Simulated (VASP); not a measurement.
Here is the system:

Space group Fm-3m (No. 225); a = 6.2590 Å, b = 6.2590 Å, c = 6.2590 Å, α = 90.00°, β = 90.00°, γ = 90.00°

```
atom  site  symmetry       x       y       z
----  ----  --------  ------  ------  ------
Ba      4a      m-3m  0.0000  0.0000  0.0000
F       8c      -43m  0.2500  0.2500  0.2500
```
(The calculation used a cell of 3 atoms; values per cell refer to that cell.)

These are PBE GGA with D3 dispersion (zero damping), VASP's PBE PAW potentials (set 64) (plane waves; VASP) values and carry that method's errors. Numerical set-up: 520 eV cut-off, 6×6×6 Γ-centred mesh, Gaussian smearing of 0.050 eV, potentials Ba_sv F.

**Question.** Give the energy at these volumes per atom, relative to the lowest: 19.16, 19.77, 20.38, 21.00, 21.61 Å³.

**Answer.** 15.2, 3.8, 0.0, 2.5, 10.4 meV/atom. A third-order Birch-Murnaghan fit gives B0 = 54.7 GPa and B0′ = 4.6.

Measured: bulk modulus 57.0 GPa (computed value off by -4.1 %), as given by On the Morphology of Group II Metal Fluoride Nanocrystals at Finite Temperature and Partial Pressure of HF, PMC6154342. The calculation is for a static lattice, while the measured bulk modulus holds thermal and zero-point effects, which soften the crystal. They therefore hide part of the method's underestimate rather than explain it.

The compound is BaF2 in the fluorite structure. It was relaxed first.
